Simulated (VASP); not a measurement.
# YSb (Fm-3m) in VASP: further runs

Aim: see how the results for YSb move with the level of theory and the settings. Levels: PBEsol, PBE. Tasks: band structure, density of states.

Program: VASP 6.6.1. These are calculated values, not measurements. Logs are shortened: lines on timing, memory, paths and dates and some standing lists are left out, and cuts for length are marked.

### 1 The crystal as given

The structure is cubic, space group Fm-3m (No. 225). The conventional cell has a = 6.118 Å, b = 6.118 Å, c = 6.118 Å, α = 90.00°, β = 90.00°, γ = 90.00°. Y (site symmetry m-3m) is surrounded by 6 Sb at 3.06 Å. Sb (site symmetry m-3m) has 6 Y at 3.06 Å as nearest neighbours.

### 2 Band structure, PBEsol

The input, INCAR:

```
SYSTEM = YSb
PREC     = Accurate       ! precision mode
ENCUT    = 520            ! plane-wave cutoff, eV
EDIFF    = 1E-6           ! SCF threshold, eV
ISMEAR   = 1              ! smearing method
SIGMA    = 0.1            ! smearing width, eV
LREAL    = .FALSE.        ! projectors in reciprocal space
LASPH    = .TRUE.         ! aspherical terms in the spheres
NELM     = 80             ! most SCF steps
ALGO     = Fast           ! electronic algorithm
ISIF     = 2              ! what is computed and relaxed
LWAVE    = .FALSE.        ! write WAVECAR
LCHARG   = .FALSE.        ! write CHGCAR
LMAXMIX  = 4              ! l up to which the mixer works
GGA      = PS             ! functional
KPAR     = 4
```

The input, KPOINTS:

```
regular mesh
0
G
  10 10 10
  0 0 0
```

The input, POSCAR:

```
YSb                                     
1.0
    0.0000000000      3.0591378997      3.0591378997
    3.0591378997      0.0000000000      3.0591378997
    3.0591378997      3.0591378997      0.0000000000
  Y               Sb            
     1     1
Direct
     0.5000000000000000    0.5000000000000000    0.5000000000000000
     0.0000000000000000    0.0000000000000000    0.0000000000000000
```

The input, KPOINTS_OPT:

```
explicit points
302
Reciprocal
 0.0000000000  0.0000000000  0.0000000000 1
 0.0263157895  0.0000000000  0.0263157895 1
 0.0526315789  0.0000000000  0.0526315789 1
 0.0789473684  0.0000000000  0.0789473684 1
 0.1052631579  0.0000000000  0.1052631579 1
 0.1315789474  0.0000000000  0.1315789474 1
[... 294 lines left out ...]
 0.4878091500  0.0121908500  0.5000000000 1
 0.5121908500 -0.0121908500  0.5000000000 1
```

Potentials or basis: VASP PAW PBE potentials, release 64 (Y_sv, Sb).

The run is started by

```bash
> cat potpaw_PBE.64/Y_sv/POTCAR potpaw_PBE.64/Sb/POTCAR > POTCAR
> mpirun -np 4 vasp_std > vasp.out
```

OUTCAR:

```text
SYSTEM = YSb
   PREC = Accurate
   ENCUT = 520
   EDIFF = 1E-6
   ISMEAR = 1
   LREAL = .FALSE.
   LASPH = .TRUE.
   NELM = 80
   ISIF = 2
   GGA = PS

 ion  position               nearest neighbor table
   1  0.500  0.500  0.500-   2 3.06   2 3.06   2 3.06   2 3.06   2 3.06   2 3.06
   2  0.000  0.000  0.000-   1 3.06   1 3.06   1 3.06   1 3.06   1 3.06   1 3.06

  LATTYP: Found a face centered cubic cell.
 ALAT       =     6.1182757994

  Lattice vectors:

 A1 = (   0.0000000000,   3.0591378997,   3.0591378997)
 A2 = (   3.0591378997,   0.0000000000,   3.0591378997)
 A3 = (   3.0591378997,   3.0591378997,   0.0000000000)

Analysis of symmetry for initial positions (statically):
=====================================================================
 Subroutine PRICEL returns:
 Original cell was already a primitive cell.

 Routine SETGRP: Setting up the symmetry group for a
 face centered cubic supercell.

 Subroutine GETGRP returns: Found 48 space group operations
 (whereof 48 operations were pure point group operations)
 out of a pool of 48 trial point group operations.

The static configuration has the point symmetry O_h .

Analysis of symmetry for dynamics (positions and initial velocities):
=====================================================================
 Subroutine PRICEL returns:
 Original cell was already a primitive cell.

 Routine SETGRP: Setting up the symmetry group for a
 face centered cubic supercell.

 Subroutine GETGRP returns: Found 48 space group operations
 (whereof 48 operations were pure point group operations)
 out of a pool of 48 trial point group operations.

The dynamic configuration has the point symmetry O_h .

 Subroutine INISYM returns: Found 48 space group operations
 (whereof 48 operations are pure point group operations),
 and found     1 'primitive' translations

----------------------------------------------------------------------------------------

                                     Primitive cell

  volume of cell :      57.2568

  direct lattice vectors                    reciprocal lattice vectors
     0.000000000  3.059137900  3.059137900    -0.163444740  0.163444740  0.163444740
     3.059137900  0.000000000  3.059137900     0.163444740 -0.163444740  0.163444740
     3.059137900  3.059137900  0.000000000     0.163444740  0.163444740 -0.163444740

  length of vectors
     4.326274307  4.326274307  4.326274307     0.283094595  0.283094595  0.283094595

  position of ions in fractional coordinates (direct lattice)
     0.500000000  0.500000000  0.500000000
     0.000000000  0.000000000  0.000000000

  ion indices of the primitive-cell ions
   primitive index   ion index
                 1           1
                 2           2

----------------------------------------------------------------------------------------

 KPOINTS: regular mesh

Automatic generation of k-mesh.
 Grid dimensions read from file:
 generate k-points for:   10   10   10

 Generating k-lattice:

  Cartesian coordinates                     Fractional coordinates (reciprocal lattice)
    -0.016344474  0.016344474  0.016344474     0.100000000  0.000000000  0.000000000
     0.016344474 -0.016344474  0.016344474     0.000000000  0.100000000  0.000000000
     0.016344474  0.016344474 -0.016344474     0.000000000  0.000000000  0.100000000

  Length of vectors
     0.028309459  0.028309459  0.028309459

  Shift w.r.t. Gamma in fractional coordinates (k-lattice)
     0.000000000  0.000000000  0.000000000

 Subroutine IBZKPT returns following result:
 ===========================================

 Found     47 irreducible k-points:

 Following reciprocal coordinates:
            Coordinates               Weight
  0.000000  0.000000  0.000000      1.000000
  0.100000  0.000000  0.000000      8.000000
  0.200000  0.000000  0.000000      8.000000
  0.300000  0.000000  0.000000      8.000000
  0.400000  0.000000  0.000000      8.000000
  0.500000  0.000000  0.000000      4.000000
[... 16 lines left out ...]
  0.300000  0.300000  0.000000      6.000000
[... 50 lines left out ...]
     12       9.1093      0.00000

 k-point     4 :       0.3000    0.0000    0.0000
  band No.  band energies     occupation
      1     -37.3866      2.00000
      2     -17.4654      2.00000
      3     -17.3888      2.00000
      4     -17.3888      2.00000
      5      -3.8332      2.00000
      6       2.2878      2.00000
      7       3.9314      2.00000
      8       3.9314      2.00000
      9       7.2787     -0.00000
     10       7.3925      0.00000
     11       7.3925      0.00000
     12      10.4314      0.00000

 k-point     5 :       0.4000    0.0000    0.0000
  band No.  band energies     occupation
      1     -37.3851      2.00000
      2     -17.4952      2.00000
      3     -17.3900      2.00000
      4     -17.3900      2.00000
      5      -3.3652      2.00000
      6       1.3259      2.00000
      7       3.5586      2.00000
      8       3.5586      2.00000
      9       7.7842      0.00000
     10       7.9496      0.00000
     11       7.9496      0.00000
     12       9.6528      0.00000
[... 228 lines left out ...]
      1     -37.3844      2.00000
      2     -17.4748      2.00000
      3     -17.4228      2.00000
      4     -17.3907      2.00000
      5      -3.3994      2.00000
      6       1.7440      2.00000
      7       3.2969      2.00000
      8       3.5781      2.00000
      9       7.5494      0.00000
     10       8.0185      0.00000
     11       8.3066      0.00000
     12       9.1018      0.00000

 k-point    22 :      -0.2000    0.2000    0.0000
  band No.  band energies     occupation
      1     -37.3859      2.00000
      2     -17.4568      2.00000
      3     -17.4145      2.00000
      4     -17.3861      2.00000
      5      -3.7453      2.00000
      6       2.3133      2.00000
      7       3.7094      2.00000
      8       3.7794      2.00000
      9       7.1044     -0.00000
     10       7.9359      0.00000
     11       8.2362      0.00000
     12       8.3809      0.00000

 k-point    23 :       0.3000    0.3000    0.0000
  band No.  band energies     occupation
      1     -37.3851      2.00000
      2     -17.4500      2.00000
      3     -17.4111      2.00000
      4     -17.4111      2.00000
      5      -3.8015      2.00000
      6       2.3340      2.00000
      7       4.6356      2.00000
      8       4.6356      2.00000
      9       5.1526      2.02783
     10       7.5385      0.00000
     11       8.9025      0.00000
     12       9.0603      0.00000

 k-point    24 :       0.4000    0.3000    0.0000
  band No.  band energies     occupation
      1     -37.3838      2.00000
      2     -17.4656      2.00000
      3     -17.4177      2.00000
      4     -17.4147      2.00000
      5      -3.6012      2.00000
      6       2.1735      2.00000
      7       3.9811      2.00000
      8       4.4166      2.00000
      9       5.5124     -0.03013
     10       7.9130      0.00000
     11       8.7730      0.00000
     12       9.4708      0.00000

 [... further k-points ...]

------------------------ aborting loop because EDIFF is reached ----------------------------------------

  FORCE on cell =-STRESS in cart. coord.  units (eV):
  Direction    XX          YY          ZZ          XY          YZ          ZX
  --------------------------------------------------------------------------------------
  -------------------------------------------------------------------------------------
  Total       -0.0062682     -0.0062682     -0.0062682      0.0000000      0.0000000      0.0000000
  in kB       -0.1753974     -0.1753974     -0.1753974      0.0000000      0.0000000      0.0000000
  external PRESSURE =      -0.1753974 kB  Pullay stress =       0.0000000 kB

 VOLUME and BASIS-vectors are now :
 -----------------------------------------------------------------------------
  energy-cutoff  :      520.00
  volume of cell :       57.26
      direct lattice vectors                 reciprocal lattice vectors
     0.000000000  3.059137900  3.059137900    -0.163444740  0.163444740  0.163444740
     3.059137900  0.000000000  3.059137900     0.163444740 -0.163444740  0.163444740
     3.059137900  3.059137900  0.000000000     0.163444740  0.163444740 -0.163444740

 POSITION                                       TOTAL-FORCE (eV/Angst)
 -----------------------------------------------------------------------------------
      3.05914      3.05914      3.05914         0.000000      0.000000      0.000000
      0.00000      0.00000      0.00000        -0.000000     -0.000000     -0.000000
 -----------------------------------------------------------------------------------
    total drift:                               -0.000000     -0.000000      0.000000

  FREE ENERGIE OF THE ION-ELECTRON SYSTEM (eV)
  ---------------------------------------------------
  free  energy   TOTEN  =       -13.7779135017 eV

  energy  without entropy=      -13.7770329797  energy(sigma->0) =      -13.77761999
```

It took 50 s on 4 MPI ranks of Intel Xeon Platinum 8488C (Sapphire Rapids), shared host; peak memory 0.22 GiB.

Results:

```yaml
Free_energy: -13.7779 eV
Pressure: 0.0 GPa
Band_gap_along_the_path: none (metal or under the smearing width)
```

Levels at the corners of the path, in eV from the Fermi level:
```tsv
point	band 4	band 5	band 6	band 7	band 8	band 9	band 10	band 11	band 12
Γ	-22.72	-10.06	0.74	0.74	0.74	1.00	1.00	1.00	1.67
X	-22.76	-8.83	-3.01	-0.78	-0.78	-0.61	2.55	2.95	3.60
X	-22.76	-8.83	-3.01	-0.78	-0.78	-0.61	2.55	2.95	3.60
W	-22.76	-8.60	-2.53	-2.53	-2.35	2.31	2.31	2.80	3.61
W	-22.76	-8.60	-2.53	-2.53	-2.35	2.31	2.31	2.80	3.61
K	-22.75	-8.63	-2.81	-2.80	-1.41	0.96	3.14	3.59	3.62
K	-22.75	-8.63	-2.81	-2.80	-1.41	0.96	3.14	3.59	3.62
Γ	-22.72	-10.06	0.74	0.74	0.74	1.00	1.00	1.00	1.67
Γ	-22.72	-10.06	0.74	0.74	0.74	1.00	1.00	1.00	1.67
L	-22.72	-8.48	-4.39	-1.90	-1.90	2.90	2.90	3.17	3.33
L	-22.72	-8.48	-4.39	-1.90	-1.90	2.90	2.90	3.17	3.33
U	-22.75	-8.63	-2.81	-2.80	-1.41	0.96	3.14	3.59	3.62
U	-22.75	-8.63	-2.81	-2.80	-1.41	0.96	3.14	3.59	3.62
W	-22.76	-8.60	-2.53	-2.53	-2.35	2.31	2.31	2.80	3.61
W	-22.76	-8.60	-2.53	-2.53	-2.35	2.31	2.31	2.80	3.61
L	-22.72	-8.48	-4.39	-1.90	-1.90	2.90	2.90	3.17	3.33
L	-22.72	-8.48	-4.39	-1.90	-1.90	2.90	2.90	3.17	3.33
K	-22.75	-8.63	-2.81	-2.80	-1.41	0.96	3.14	3.59	3.62
U	-22.75	-8.63	-2.81	-2.80	-1.41	0.96	3.14	3.59	3.62
X	-22.76	-8.83	-3.01	-0.78	-0.78	-0.61	2.55	2.95	3.60
```

Caveat: the PAW data sets were made with another functional, which shifts forces and pressure a little; spin-orbit coupling is left out, which moves the levels of the heavy elements.

### 3 Band structure, PBEsol, spin-orbit coupling, no magnetisation

INCAR, as its differences from that of step 2:

```diff
@@ -13,2 +13,7 @@
 LCHARG   = .FALSE.        ! write CHGCAR
+LNONCOLLINEAR= .TRUE.         ! non-collinear magnetism
+MAGMOM   = 0 0 0 0 0 0    ! initial moments
+LORBIT   = 11             ! projections on sites
+LSORBIT  = .TRUE.         ! spin-orbit coupling
+GGA_COMPAT= .FALSE.      
 LMAXMIX  = 4              ! l up to which the mixer works
```

KPOINTS is that of step 2.

POSCAR is that of step 2.

KPOINTS_OPT is that of step 2.

Potentials or basis: VASP PAW PBE potentials, release 64 (Y_sv, Sb).

The run is started by

```bash
> cat potpaw_PBE.64/Y_sv/POTCAR potpaw_PBE.64/Sb/POTCAR > POTCAR
> mpirun -np 4 vasp_ncl > vasp.out
```

Wall time 4.8 min (4 MPI ranks of Intel Xeon Platinum 8488C (Sapphire Rapids), shared host); peak memory 0.42 GiB.

The run converged. Its results:

| Property | Result |
| --- | --- |
| Free energy | -13.8932 eV |
| Pressure | 0.0 GPa |
| Valence electrons inside the program's atomic spheres | Y 9.51; Sb 2.59 |

Caveat: the PAW data sets were made with another functional, which shifts forces and pressure a little.

### 4 Density of states, PBEsol

POSCAR is that of step 3.

The input, INCAR.step1:

```
PREC = Accurate
ENCUT = 520
EDIFF = 1E-6
ISMEAR = 1
SIGMA = 0.1
LREAL = False
LASPH = True
NELM = 80
ALGO = Fast
ISIF = 2
LWAVE = False
LCHARG = True
LMAXMIX = 4
GGA = PS
NBANDS = 15
KPAR = 4
```

The input, KPOINTS.step1:

```
regular mesh
0
Gamma
  10 10 10
```

The input, INCAR.step2:

```
PREC = Accurate
ENCUT = 520
EDIFF = 1E-6
ISMEAR = -5
SIGMA = 0.1
LREAL = False
LASPH = True
NELM = 80
ALGO = Fast
ISIF = 2
LWAVE = False
LCHARG = False
LMAXMIX = 4
GGA = PS
LORBIT = 10
NBANDS = 15
KPAR = 4
NEDOS = 2001
ICHARG = 11
```

The input, KPOINTS.step2:

```
regular mesh
0
Gamma
  15 15 15
```

The run is started by

```bash
> cat potpaw_PBE.64/Y_sv/POTCAR potpaw_PBE.64/Sb/POTCAR > POTCAR
> cp INCAR.step1 INCAR
> cp KPOINTS.step1 KPOINTS
> mpirun -np 4 vasp_std > vasp.out
> cp INCAR.step2 INCAR
> cp KPOINTS.step2 KPOINTS
> mpirun -np 4 vasp_std > vasp.out
```

It took 73 s on 4 MPI ranks of Intel Xeon Platinum 8488C (Sapphire Rapids), shared host; peak memory 0.25 GiB.

Results (log left out):

```
Valence electrons inside the program's atomic spheres : Y 9.49; Sb 2.59
```

Levels at points of the mesh, in eV from the Fermi level:
| k point | band 5 | band 6 | band 7 | band 8 | band 9 | band 10 | band 11 | band 12 |
| --- | --- | --- | --- | --- | --- | --- | --- | --- |
| (0.00, 0.00, 0.00) | -10.00 | 0.80 | 0.80 | 0.80 | 1.06 | 1.06 | 1.06 | 1.73 |

States per cell in windows of 1 eV (zero at the Fermi level; states under -8 eV left out):
```csv
from (eV),total,Y1_d,Sb2_p,Y1_p,Y1_s,Sb2_d,Sb2_s
-8.0,0.00,0.00,0.00,0.00,0.00,0.00,0.00
-7.0,0.00,0.00,0.00,0.00,0.00,0.00,0.00
-6.0,0.00,0.00,0.00,0.00,0.00,0.00,0.00
-5.0,0.08,0.01,0.02,0.00,0.01,0.00,0.00
-4.0,1.33,0.10,0.28,0.07,0.10,0.00,0.02
-3.0,1.32,0.15,0.30,0.14,0.03,0.00,0.01
-2.0,2.69,0.56,0.70,0.15,0.02,0.01,0.01
-1.0,0.58,0.11,0.15,0.04,0.00,0.00,0.00
0.0,0.49,0.18,0.04,0.01,0.00,0.01,0.00
1.0,1.24,0.61,0.06,0.01,0.02,0.03,0.01
2.0,2.69,1.61,0.08,0.03,0.08,0.06,0.03
3.0,3.19,2.00,0.12,0.10,0.15,0.05,0.03
4.0,1.99,0.89,0.09,0.27,0.05,0.06,0.10
5.0,1.28,0.35,0.07,0.29,0.07,0.06,0.08
6.0,1.16,0.22,0.08,0.36,0.06,0.07,0.04
7.0,1.09,0.30,0.11,0.15,0.02,0.05,0.01
```

Caveat: the PAW data sets were made with another functional, which shifts forces and pressure a little; tetrahedron occupations give inexact forces and stress in metals. The run has no spin-orbit coupling, so splittings on Sb are missing.

### 5 Band structure, PBE

The input, INCAR:

```
SYSTEM = YSb
PREC = Accurate
ENCUT = 520
EDIFF = 1E-7
ISMEAR = 1
SIGMA = 0.1
LREAL = .False.
LASPH = .True.
NELM = 80
ALGO = Fast
ISIF = 2
LWAVE = .False.
LCHARG = .False.
LMAXMIX = 4
GGA = PE
KPAR = 4
```

The input, KPOINTS:

```
regular mesh
0
Gamma
  10 10 10
  0 0 0
```

The input, POSCAR:

```
YSb                                     
1.0
    0.0000000000      3.0591378996      3.0591378996
    3.0591378996      0.0000000000      3.0591378996
    3.0591378996      3.0591378996      0.0000000000
  Y               Sb            
     1     1
Direct
     0.5000000000000000    0.5000000000000000    0.5000000000000000
     0.0000000000000000    0.0000000000000000    0.0000000000000000
```

KPOINTS_OPT is that of step 3.

The run is started by

```bash
> cat potpaw_PBE.64/Y_sv/POTCAR potpaw_PBE.64/Sb/POTCAR > POTCAR
> mpirun -np 4 vasp_std > vasp.out
```

Run time: 30 s. Hardware: 4 MPI ranks of AMD EPYC 9R45 (Zen 5), shared host; peak memory 0.2 GiB.

Results (log left out):

```
Free energy             : -12.8948 eV
Pressure                : 2.7 GPa
Band gap along the path : none (metal or under the smearing width)
```

Levels at the corners of the path, in eV from the Fermi level:
| point | band 6 | band 7 | band 8 | band 9 | band 10 | band 11 |
| --- | --- | --- | --- | --- | --- | --- |
| Γ | 0.72 | 0.72 | 0.72 | 1.02 | 1.02 | 1.02 |
| X | -3.02 | -0.79 | -0.79 | -0.59 | 2.52 | 2.98 |
| X | -3.02 | -0.79 | -0.79 | -0.59 | 2.52 | 2.98 |
| W | -2.54 | -2.54 | -2.36 | 2.32 | 2.32 | 2.80 |
| W | -2.54 | -2.54 | -2.36 | 2.32 | 2.32 | 2.80 |
| K | -2.80 | -2.80 | -1.43 | 0.98 | 3.15 | 3.58 |
| K | -2.80 | -2.80 | -1.43 | 0.98 | 3.15 | 3.58 |
| Γ | 0.72 | 0.72 | 0.72 | 1.02 | 1.02 | 1.02 |
| Γ | 0.72 | 0.72 | 0.72 | 1.02 | 1.02 | 1.02 |
| L | -4.38 | -1.91 | -1.91 | 2.90 | 2.90 | 3.18 |
| L | -4.38 | -1.91 | -1.91 | 2.90 | 2.90 | 3.18 |
| U | -2.80 | -2.80 | -1.43 | 0.98 | 3.15 | 3.58 |
| U | -2.80 | -2.80 | -1.43 | 0.98 | 3.15 | 3.58 |
| W | -2.54 | -2.54 | -2.36 | 2.32 | 2.32 | 2.80 |
| W | -2.54 | -2.54 | -2.36 | 2.32 | 2.32 | 2.80 |
| L | -4.38 | -1.91 | -1.91 | 2.90 | 2.90 | 3.18 |
| L | -4.38 | -1.91 | -1.91 | 2.90 | 2.90 | 3.18 |
| K | -2.80 | -2.80 | -1.43 | 0.98 | 3.15 | 3.58 |
| U | -2.80 | -2.80 | -1.43 | 0.98 | 3.15 | 3.58 |
| X | -3.02 | -0.79 | -0.79 | -0.59 | 2.52 | 2.98 |

Caveat: spin-orbit coupling is left out, which moves the levels of the heavy elements.

### 6 Overview

```csv
task,level,spin,further INCAR settings,k mesh for the DOS,occupations for the DOS,pressure (GPa)
band structure,PBEsol,off,ALGO = Fast; EDIFF = 1e-06,-,-,0.0
band structure,PBEsol,"SOC, no magnetisation",ALGO = Fast; EDIFF = 1e-06,-,-,0.0
density of states,PBEsol,off,ALGO = Fast; EDIFF = 1e-06; NBANDS = 15,15 × 15 × 15,tetrahedron,-
band structure,PBE,off,ALGO = Fast; EDIFF = 1e-07,-,-,2.7
```

Alike in all rows: potentials or basis VASP PAW PBE potentials, release 64 (Y_sv, Sb); cell as given; k mesh 10 × 10 × 10; cutoff (eV) 520; smearing methfessel-paxton 0.1 eV.

The pressure there spans 0.0 GPa (PBEsol) to 2.7 GPa (PBE); a positive pressure means that this level wants a larger cell, a negative one a smaller.

Caveats: the PAW data sets were made with another functional, which shifts forces and pressure a little (some runs); spin-orbit coupling is left out, which moves the levels of the heavy elements (some runs); tetrahedron occupations give inexact forces and stress in metals (some runs).

Total energies depend on the potentials used, so only differences within one code and one set of settings carry meaning.
